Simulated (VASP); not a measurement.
# NaFe2O4 (P1) in VASP: notebook, part 2 of 2

VASP 6.6.1. The steps go on from the part before.

## Step 3: Single point, PBEsol, collinear spin, ferromagnetic start

INCAR

```
SYSTEM = NaFe2O4
PREC     = Accurate       ! precision mode
ENCUT    = 520            ! plane-wave cutoff, eV
EDIFF    = 1E-6           ! SCF threshold, eV
ISMEAR   = -1             ! smearing method
SIGMA    = 0.05           ! smearing width, eV
LREAL    = .False.        ! projectors in reciprocal space
LASPH    = .True.         ! aspherical terms in the spheres
NELM     = 150            ! most SCF steps
ALGO     = Normal         ! electronic algorithm
ISIF     = 2              ! what is computed and relaxed
LWAVE    = .False.        ! write WAVECAR
LCHARG   = .False.        ! write CHGCAR
ISPIN    = 2              ! spin polarisation
MAGMOM   = 0 0 2.5 2.5 2.5 2.5 0 0 0 0 0 0 0 0 ! initial moments
LORBIT   = 11             ! projections on sites
LMAXMIX  = 4              ! l up to which the mixer works
GGA      = PS             ! functional
NBANDS   = 64             ! bands
```

KPOINTS

```
regular mesh
0
Gamma
  2 2 2
  0 0 0
```

POSCAR

```
NaFe2O4
1.0
   -2.9345510000     -5.1760900000      0.0000000000
    3.2021590000     -5.1760900000      0.0000000000
   -0.0882190000     -1.6505220000      5.6845960000
Na Fe O
2 4 8
Direct
    0.1441779919      0.3069952620      0.4743872740
    0.6979186790      0.8961007055      0.5143901167
    0.0221450346      0.4826286041     -0.0139675713
    0.5242585424      0.4890083352      0.0047496779
    0.4981195923     -0.0009374953      0.0129296787
   -0.0081460024     -0.0011756460      0.0083910976
    0.3538813733      0.2978835915      0.8058092431
    0.8625574338      0.3740580578      0.8249310945
    0.6729647612      0.6415139835      0.2140169680
    0.1677063655      0.5853044986      0.1427717994
    0.8607057443      0.8826943580      0.8155021043
    0.3898463770      0.8435927956      0.8183519110
    0.1715666485      0.0325021767      0.1791684053
    0.6206165317      0.1569648314      0.1733808348
```

Potentials or basis: VASP PAW PBE potentials, release 64 (Na_pv, Fe, O).

Command:

```
$ cat potpaw_PBE.64/Na_pv/POTCAR potpaw_PBE.64/Fe/POTCAR potpaw_PBE.64/O/POTCAR > POTCAR
$ mpirun -np 1 vasp_std > vasp.out
```

OUTCAR:

```text
SYSTEM = NaFe2O4
   PREC = Accurate
   ENCUT = 520
   EDIFF = 1E-6
   ISMEAR = -1
   LREAL = .False.
   LASPH = .True.
   NELM = 150
   ISIF = 2
   ISPIN = 2
   LORBIT = 11
   GGA = PS

 ion  position               nearest neighbor table
   1  0.144  0.307  0.474-   8 2.30  10 2.30
   2  0.698  0.896  0.514-  11 2.20  14 2.26  12 2.31
   3  0.022  0.483  0.986-  10 1.79   8 1.90   7 1.91   9 2.08  11 2.23  13 2.52   4 2.92   5 2.95
                             6 3.01   4 3.04   6 3.09
   4  0.524  0.489  0.005-   8 1.90  14 1.91  10 1.92  12 2.05   9 2.25   7 2.48   3 2.92   6 2.94
                             3 3.04   5 3.04   5 3.05
   5  0.498  0.999  0.013-  13 1.88   7 1.88  14 1.95  12 2.02  11 2.04   9 2.12   6 2.93   3 2.95
                             6 3.02   4 3.04   4 3.05
   6  0.992  0.999  0.008-  13 1.75  11 1.94  14 2.02   8 2.14  12 2.18  10 2.24   5 2.93   4 2.94
                             3 3.01   5 3.02   3 3.09
   7  0.354  0.298  0.806-   5 1.88   3 1.91   4 2.48
   8  0.863  0.374  0.825-   4 1.90   3 1.90   6 2.14   1 2.30
   9  0.673  0.642  0.214-   3 2.08   5 2.12   4 2.25
  10  0.168  0.585  0.143-   3 1.79   4 1.92   6 2.24   1 2.30
  11  0.861  0.883  0.816-   6 1.94   5 2.04   2 2.20   3 2.23
  12  0.390  0.844  0.818-   5 2.02   4 2.05   6 2.18   2 2.31
  13  0.172  0.033  0.179-   6 1.75   5 1.88   3 2.52
  14  0.621  0.157  0.173-   4 1.91   5 1.95   6 2.02   2 2.26

  Warning from LATTYP: Got some problem with cell dimensions!
  Tried to take original basis but could not verify dimensions!
  LATTYP: Found a triclinic cell.
 ALAT       =     5.9200200293
 B/A-ratio  =     2.0283516663
 C/A-ratio  =     1.0050783229
 COS(alpha) =     0.0029288241
 COS(beta)  =     0.2498858682
 COS(gamma) =     0.8698158299

  Lattice vectors:

 A1 = (  -0.0882190000,  -1.6505220000,   5.6845960000)
 A2 = (  -3.3785970000,   1.8750460000,  11.3691920000)
 A3 = (  -2.9345510000,  -5.1760900000,   0.0000000000)

Analysis of symmetry for initial positions (statically):
=====================================================================
 Subroutine PRICEL returns:
 Original cell was already a primitive cell.

 Routine SETGRP: Setting up the symmetry group for a
 triclinic supercell.

 Subroutine GETGRP returns: Found  1 space group operations
 (whereof  1 operations were pure point group operations)
 out of a pool of  2 trial point group operations.

The static configuration has the point symmetry C_1 .

Analysis of symmetry for dynamics (positions and initial velocities):
=====================================================================
 Subroutine PRICEL returns:
 Original cell was already a primitive cell.

 Routine SETGRP: Setting up the symmetry group for a
 triclinic supercell.

 Subroutine GETGRP returns: Found  1 space group operations
 (whereof  1 operations were pure point group operations)
 out of a pool of  2 trial point group operations.

The dynamic configuration has the point symmetry C_1 .

Analysis of structural, dynamic, and magnetic symmetry:
=====================================================================
 Subroutine PRICEL returns:
 Original cell was already a primitive cell.

[... 143 lines left out ...]
   LEPSILON=     F    determine dielectric tensor
   LRPA    =     F    only Hartree local field effects (RPA)
 spin polarized calculation
  energy-cutoff  :      520.00
  volume of cell :      180.57
 maximum number of plane-waves:      4890
 NGX is ok and might be reduce to    48
   NGX = 23   NGY = 23   NGZ = 21

 number of electron      94.0000000 magnetization      12.0089583

 number of electron      94.0000003 magnetization       7.2632291

 Free energy of the ion-electron system (eV)
  ---------------------------------------------------
  ext. energy  EPLUGINS =         0.00000000
  ---------------------------------------------------
  free energy    TOTEN  =       -96.79509700 eV

  energy without entropy =      -96.72464516  energy(sigma->0) =      -96.75987108

 E-fermi :   1.7784     XC(G=0):  -9.8289

 val. band max:        1.7680577756   @ k =   0.5000   0.0000   0.0000
 cond. band min:       1.8284081482   @ k =   0.0000   0.5000   0.5000
 fundamental gap:      0.0603503726
 Fermi energy:         1.7784297924

 spin component 1

 k-point     1 :       0.0000    0.0000    0.0000
  band No.  band energies     occupation
      1     -21.1542      1.00000
      2     -21.1042      1.00000
      3     -21.0954      1.00000
      4     -20.7609      1.00000
      5     -20.7193      1.00000
      6     -20.6896      1.00000
[... 485 lines left out ...]
     58       3.9046      0.00000
     59       7.5802      0.00000
 Fermi energy:         1.7784297924

 spin component 2

 k-point     1 :       0.0000    0.0000    0.0000
  band No.  band energies     occupation
      1     -21.1508      1.00000
      2     -21.1017      1.00000
      3     -21.0892      1.00000
      4     -20.7591      1.00000
      5     -20.7170      1.00000
      6     -20.6860      1.00000
[... 485 lines left out ...]
     58       4.1737      0.00000
     59       7.7734      0.00000
 [bands above 59 left out]

------------------------ aborting loop because EDIFF is reached ----------------------------------------

  FORCE on cell =-STRESS in cart. coord.  units (eV):
  Direction    XX          YY          ZZ          XY          YZ          ZX
  --------------------------------------------------------------------------------------
  -------------------------------------------------------------------------------------
  Total      -16.2947329    -12.3252051     -7.6291507     -0.9582403     -1.0884253     -0.1876581
  in kB     -144.5841888   -109.3623192    -67.6939340     -8.5025263     -9.6576665     -1.6651021
  external PRESSURE =    -107.2134807 kB  Pullay stress =       0.0000000 kB

 VOLUME and BASIS-vectors are now :
 -----------------------------------------------------------------------------
  energy-cutoff  :      520.00
  volume of cell :      180.57
      direct lattice vectors                 reciprocal lattice vectors
    -2.934551000 -5.176090000  0.000000000    -0.162953765 -0.100810431 -0.031799173
     3.202159000 -5.176090000  0.000000000     0.162953765 -0.092385591 -0.024295277
    -0.088219000 -1.650522000  5.684596000     0.000000000  0.000000000  0.175913996

 POSITION                                       TOTAL-FORCE (eV/Angst)
 -----------------------------------------------------------------------------------
      0.51810     -3.11830      2.69670        -0.172793      0.154086      0.259339
      0.77600     -9.09980      2.92410        -0.247384      0.235883     -0.129164
      1.39348     -4.24022      5.60520         1.062368      0.383788     -0.641747
      0.02700     -5.25260      0.02700         1.114899     -0.647368     -0.389159
      1.73626     -7.77089      0.07350        -1.385053      0.996032     -0.901676
      0.28701    -10.31778      0.04770        -0.920624      0.886100     -1.992455
     -0.15570     -4.70360      4.58070         0.511658      0.097435      1.117712
     -1.40620     -7.76240      4.68940         0.040491      0.019346      0.851274
      0.06050     -7.15710      1.21660        -0.188898     -0.118521     -2.262625
      1.36950     -4.13330      0.81160        -0.096678     -1.041712      0.326226
      0.22880    -10.37000      4.63580         0.262349     -0.446339      1.744079
      1.48510     -7.73510      4.65200        -0.807463      0.275871      1.554758
     -0.41520     -1.35200      1.01850         0.845709     -1.086518      0.860249
     -1.33390     -4.31100      0.98560        -0.018580      0.291918     -0.396809
 -----------------------------------------------------------------------------------
    total drift:                                0.000186     -0.000361     -0.000714

  FREE ENERGIE OF THE ION-ELECTRON SYSTEM (eV)
  ---------------------------------------------------
  free  energy   TOTEN  =       -96.7950969958 eV

  energy  without entropy=      -96.7246451588  energy(sigma->0) =      -96.75987108

 total charge

# of ion       s       p       d       tot
------------------------------------------
    1        0.042   5.983   0.000   6.025
    2        0.051   5.992   0.000   6.043
    3        0.421   0.606   6.032   7.059
    4        0.385   0.538   5.983   6.905
    5        0.414   0.622   6.032   7.067
    6        0.389   0.575   6.053   7.016
    7        1.575   3.330   0.000   4.906
    8        1.565   3.392   0.000   4.957
    9        1.573   3.266   0.000   4.839
   10        1.568   3.405   0.000   4.974
   11        1.570   3.336   0.000   4.906
   12        1.573   3.304   0.000   4.877
   13        1.577   3.371   0.000   4.948
   14        1.565   3.392   0.000   4.956
--------------------------------------------------
tot         14.269  41.111  24.100  79.480

 magnetization (x)

# of ion       s       p       d       tot
------------------------------------------
    1        0.002   0.001   0.000   0.003
    2        0.001   0.001   0.000   0.002
    3        0.037   0.021   2.898   2.956
    4        0.031   0.024   2.924   2.979
    5       -0.007  -0.005  -2.542  -2.554
    6        0.014   0.015   2.770   2.800
    7        0.003   0.038   0.000   0.041
    8        0.007   0.145   0.000   0.153
    9        0.005   0.153   0.000   0.158
   10        0.008   0.122   0.000   0.130
   11        0.005   0.130   0.000   0.135
   12        0.002   0.021   0.000   0.023
   13        0.002   0.108   0.000   0.109
   14        0.003   0.023   0.000   0.026
--------------------------------------------------
tot          0.113   0.798   6.050   6.961
```

Wall time 7.5 min (1 thread of Intel Xeon Platinum 8259CL at 2.50GHz (Skylake/Cascade Lake), shared host); peak memory 0.47 GiB.

What came out:

- Free energy: -96.7951 eV
- Pressure: -10.7 GPa
- Largest force: 2.367 eV/Å
- Net moment: 7.26 μB per cell
- Site moments: Na +0.00; Fe +2.96, +2.98, -2.55, +2.80; O +0.04, +0.15, +0.16, +0.13, +0.14, +0.02, +0.11, +0.03 μB
- Valence electrons inside the program's atomic spheres: Na 6.03, 6.04; Fe 7.06, 6.91, 7.07, 7.02; O 4.91, 4.96, 4.84, 4.97, 4.88, 4.95 (each value once)

Forces in eV/Å, atoms in the order of the input:
```
Na  -0.173  0.154  0.259
Na  -0.247  0.236 -0.129
Fe   1.062  0.384 -0.642
Fe   1.115 -0.647 -0.389
Fe  -1.385  0.996 -0.902
Fe  -0.921  0.886 -1.992
O    0.512  0.097  1.118
O    0.040  0.019  0.851
O   -0.189 -0.119 -2.263
O   -0.097 -1.042  0.326
O    0.262 -0.446  1.744
O   -0.807  0.276  1.555
O    0.846 -1.087  0.860
O   -0.019  0.292 -0.397
```

Levels at points of the mesh, in eV from the Fermi level:
Spin up:
| k point | band 49 | band 50 | band 51 | band 52 | band 53 | band 54 |
| --- | --- | --- | --- | --- | --- | --- |
| (0.00, 0.00, 0.00) | -0.61 | -0.54 | -0.09 | 0.13 | 0.41 | 0.72 |
| (0.50, 0.00, 0.00) | -0.77 | -0.72 | -0.01 | 0.20 | 0.41 | 0.61 |
| (0.00, 0.50, 0.00) | -1.00 | -0.82 | 0.14 | 0.28 | 0.45 | 0.54 |
| (0.50, 0.50, 0.00) | -0.81 | -0.51 | -0.15 | 0.20 | 0.37 | 0.43 |
| (0.00, 0.00, 0.50) | -0.59 | -0.53 | -0.08 | 0.12 | 0.42 | 0.74 |
| (0.50, 0.00, 0.50) | -0.82 | -0.67 | -0.01 | 0.20 | 0.42 | 0.55 |
| (0.00, 0.50, 0.50) | -0.94 | -0.83 | 0.18 | 0.24 | 0.44 | 0.56 |
| (0.50, 0.50, 0.50) | -0.81 | -0.53 | -0.18 | 0.19 | 0.37 | 0.43 |
Spin down:
```
           k point  band 40  band 41  band 42  band 43  band 44  band 45  band 46  band 47
(0.00, 0.00, 0.00)    -1.63    -1.58    -0.55    -0.41    -0.26    -0.04     0.23     0.33
(0.50, 0.00, 0.00)    -1.66    -1.50    -0.37    -0.01     0.09     0.31     0.39     0.50
(0.00, 0.50, 0.00)    -1.54    -1.50    -0.29    -0.04     0.07     0.18     0.24     0.44
(0.50, 0.50, 0.00)    -1.74    -1.48    -0.43    -0.19     0.12     0.29     0.36     0.44
(0.00, 0.00, 0.50)    -1.65    -1.60    -0.54    -0.41    -0.26    -0.05     0.23     0.33
(0.50, 0.00, 0.50)    -1.70    -1.51    -0.39    -0.03     0.08     0.31     0.35     0.49
(0.00, 0.50, 0.50)    -1.63    -1.53    -0.30    -0.03     0.05     0.17     0.24     0.45
(0.50, 0.50, 0.50)    -1.81    -1.50    -0.43    -0.19     0.10     0.29     0.37     0.40
```

Caveat: the k points lie up to 0.61 Å⁻¹ apart; the PAW data sets were made with another functional, which shifts forces and pressure a little; semilocal functionals often make such compounds metallic where correlation or magnetic order opens a gap, which also shifts bond lengths; the run started ferromagnetic, and an antiferromagnetic order may lie lower in energy. With open d or f shells a metallic result of PBEsol can be an artefact of self-interaction; +U or a hybrid may open a gap.

## Step 4: Single point, PBEsol, collinear spin, ferromagnetic start

INCAR

```
ALGO = Normal ; EDIFF = 1E-7
ENCUT = 520 ; GGA = PS
ISIF = 2 ; ISMEAR = -1
ISPIN = 2 ; LASPH = T
LCHARG = F ; LMAXMIX = 4
LORBIT = 11 ; LREAL = F
LWAVE = F ; MAGMOM = 0 0 2.5 2.5 2.5 2.5 0 0 0 0 0 0 0 0
NBANDS = 64 ; NELM = 150
PREC = Accurate ; SIGMA = 0.05
```

KPOINTS

```
k-points
0
Gamma
  2 2 2
```

POSCAR

```
NaFe2O4
1.0
   -2.9345510000     -5.1760900000      0.0000000000
    3.2021590000     -5.1760900000      0.0000000000
   -0.0882190000     -1.6505220000      5.6845960000
Na Fe O
2 4 8
Direct
    0.0905623865      0.3101345738      0.4878798775
    0.7152182342      0.9086827199      0.5225877090
    0.0146271773      0.5077367733      0.0026035271
    0.5258919188      0.4761931220      0.0304858956
    0.5018346782     -0.0207612136     -0.0344615519
    0.0140715351     -0.0222636406     -0.0009675270
    0.3246592842      0.3015480480      0.8362775473
    0.8546839377      0.3550567755      0.8652857653
    0.6805361514      0.6899074015      0.1215741629
    0.1756103748      0.6002236766      0.1674701245
    0.8363906426      0.9629869722      0.7980866186
    0.4213812497      0.7746180426      0.8511246885
    0.1734638743      0.0627354168      0.1966718479
    0.6154094053      0.1448284452      0.1565810482
```

Command:

```
$ cat potpaw_PBE.64/Na_pv/POTCAR potpaw_PBE.64/Fe/POTCAR potpaw_PBE.64/O/POTCAR > POTCAR
$ mpirun -np 1 vasp_std > vasp.out
```

Wall time 11 min (1 thread of Oxide Virtual Turin-like, shared host); peak memory 0.44 GiB.

The run converged. Its results:

| Quantity | Value |
| --- | --- |
| Free energy | -96.2179 eV |
| Pressure | -2.3 GPa |
| Largest force | 3.476 eV/Å |
| Net moment | 7.12 μB per cell |
| Site moments | Na +0.00; Fe +2.80, +2.73, -2.22 (each value once); O +0.00, +0.09, +0.11, +0.16, +0.01, +0.14, +0.12 (each value once) μB |
| Valence electrons inside the program's atomic spheres | Na 6.03, 6.05; Fe 7.20, 7.31, 7.47, 6.95; O 4.95, 4.96, 5.01, 4.97, 4.99, 4.88, 4.94 (each value once) |

Forces in eV/Å, atoms in the order of the input:
```
Na  -0.367  0.076  0.121
Na  -0.025  0.412 -1.282
Fe  -1.393  1.320 -1.168
Fe  -0.857  1.379 -0.074
Fe   2.077 -2.037  1.903
Fe   0.773 -0.989  0.721
O    0.286 -0.111 -0.798
O   -0.705 -1.253 -0.068
O   -1.417 -0.001  2.481
O    0.967  0.336  0.213
O   -1.376  0.053  0.291
O    1.803 -0.202 -1.921
O    0.157  1.226 -1.338
O    0.076 -0.208  0.920
```

Stress tensor (GPa, compression positive):
```
-4.33 -0.73 -0.50
-0.73 -5.34  1.78
-0.50  1.78  2.86
```

Levels at points of the mesh, in eV from the Fermi level:
Spin up:
```csv
k point,band 47,band 48,band 49,band 50,band 51,band 52,band 53,band 54
"(0.00, 0.00, 0.00)",-1.72,-0.89,-0.72,-0.54,-0.24,0.39,0.54,0.75
"(0.50, 0.00, 0.00)",-1.33,-1.05,-0.88,-0.74,0.21,0.31,0.48,0.57
"(0.00, 0.50, 0.00)",-1.28,-1.17,-0.99,-0.64,0.06,0.42,0.52,0.71
"(0.50, 0.50, 0.00)",-1.32,-1.13,-0.96,-0.42,-0.25,0.28,0.35,0.55
"(0.00, 0.00, 0.50)",-1.73,-0.88,-0.71,-0.51,-0.26,0.37,0.53,0.75
"(0.50, 0.00, 0.50)",-1.32,-1.11,-0.83,-0.68,0.22,0.31,0.48,0.55
"(0.00, 0.50, 0.50)",-1.26,-1.13,-0.97,-0.65,0.06,0.34,0.50,0.74
"(0.50, 0.50, 0.50)",-1.33,-1.12,-0.98,-0.46,-0.26,0.26,0.36,0.56
```
Spin down:
| k point | band 40 | band 41 | band 42 | band 43 | band 44 | band 45 | band 46 | band 47 |
| --- | --- | --- | --- | --- | --- | --- | --- | --- |
| (0.00, 0.00, 0.00) | -1.58 | -1.53 | -0.53 | -0.40 | -0.25 | -0.02 | 0.10 | 0.24 |
| (0.50, 0.00, 0.00) | -1.33 | -1.25 | -0.48 | -0.07 | 0.17 | 0.39 | 0.48 | 0.54 |
| (0.00, 0.50, 0.00) | -1.42 | -1.29 | -0.21 | -0.09 | 0.06 | 0.20 | 0.47 | 0.52 |
| (0.50, 0.50, 0.00) | -1.66 | -1.40 | -0.40 | -0.05 | 0.05 | 0.18 | 0.36 | 0.43 |
| (0.00, 0.00, 0.50) | -1.65 | -1.51 | -0.53 | -0.40 | -0.25 | -0.04 | 0.10 | 0.24 |
| (0.50, 0.00, 0.50) | -1.37 | -1.25 | -0.51 | -0.10 | 0.16 | 0.40 | 0.46 | 0.53 |
| (0.00, 0.50, 0.50) | -1.45 | -1.32 | -0.21 | -0.07 | 0.05 | 0.18 | 0.47 | 0.51 |
| (0.50, 0.50, 0.50) | -1.67 | -1.45 | -0.38 | -0.04 | 0.04 | 0.19 | 0.29 | 0.36 |

Caveat: the k points lie up to 0.61 Å⁻¹ apart; the PAW data sets were made with another functional, which shifts forces and pressure a little; semilocal functionals often make such compounds metallic where correlation or magnetic order opens a gap, which also shifts bond lengths; the run started ferromagnetic, and an antiferromagnetic order may lie lower in energy.

## Step 5: Summary

| cell | gap on the mesh (eV) | pressure (GPa) | moment (μB) | largest force (eV/Å) |
| --- | --- | --- | --- | --- |
| as given, atomic positions A | none | -4.0 | 6.84 | 2.92 |
| as given, atomic positions B | none | -10.7 | 7.26 | 2.37 |
| as given, atomic positions C | none | -2.3 | 7.12 | 3.48 |

Alike in all rows: task single point; level PBEsol; potentials or basis VASP PAW PBE potentials, release 64 (Na_pv, Fe, O); spin collinear, ferromagnetic start; k mesh 2 × 2 × 2; cutoff (eV) 520; smearing fermi-dirac 0.05 eV.

Caveats: all runs use coarse meshes; the PAW data sets were made with another functional, which shifts forces and pressure a little; semilocal functionals often make such compounds metallic where correlation or magnetic order opens a gap, which also shifts bond lengths; the run started ferromagnetic, and an antiferromagnetic order may lie lower in energy.

Total energies depend on the potentials used, so only differences within one code and one set of settings carry meaning.

The gap in the log of VASP goes by the Fermi energy; the results here count the filled bands.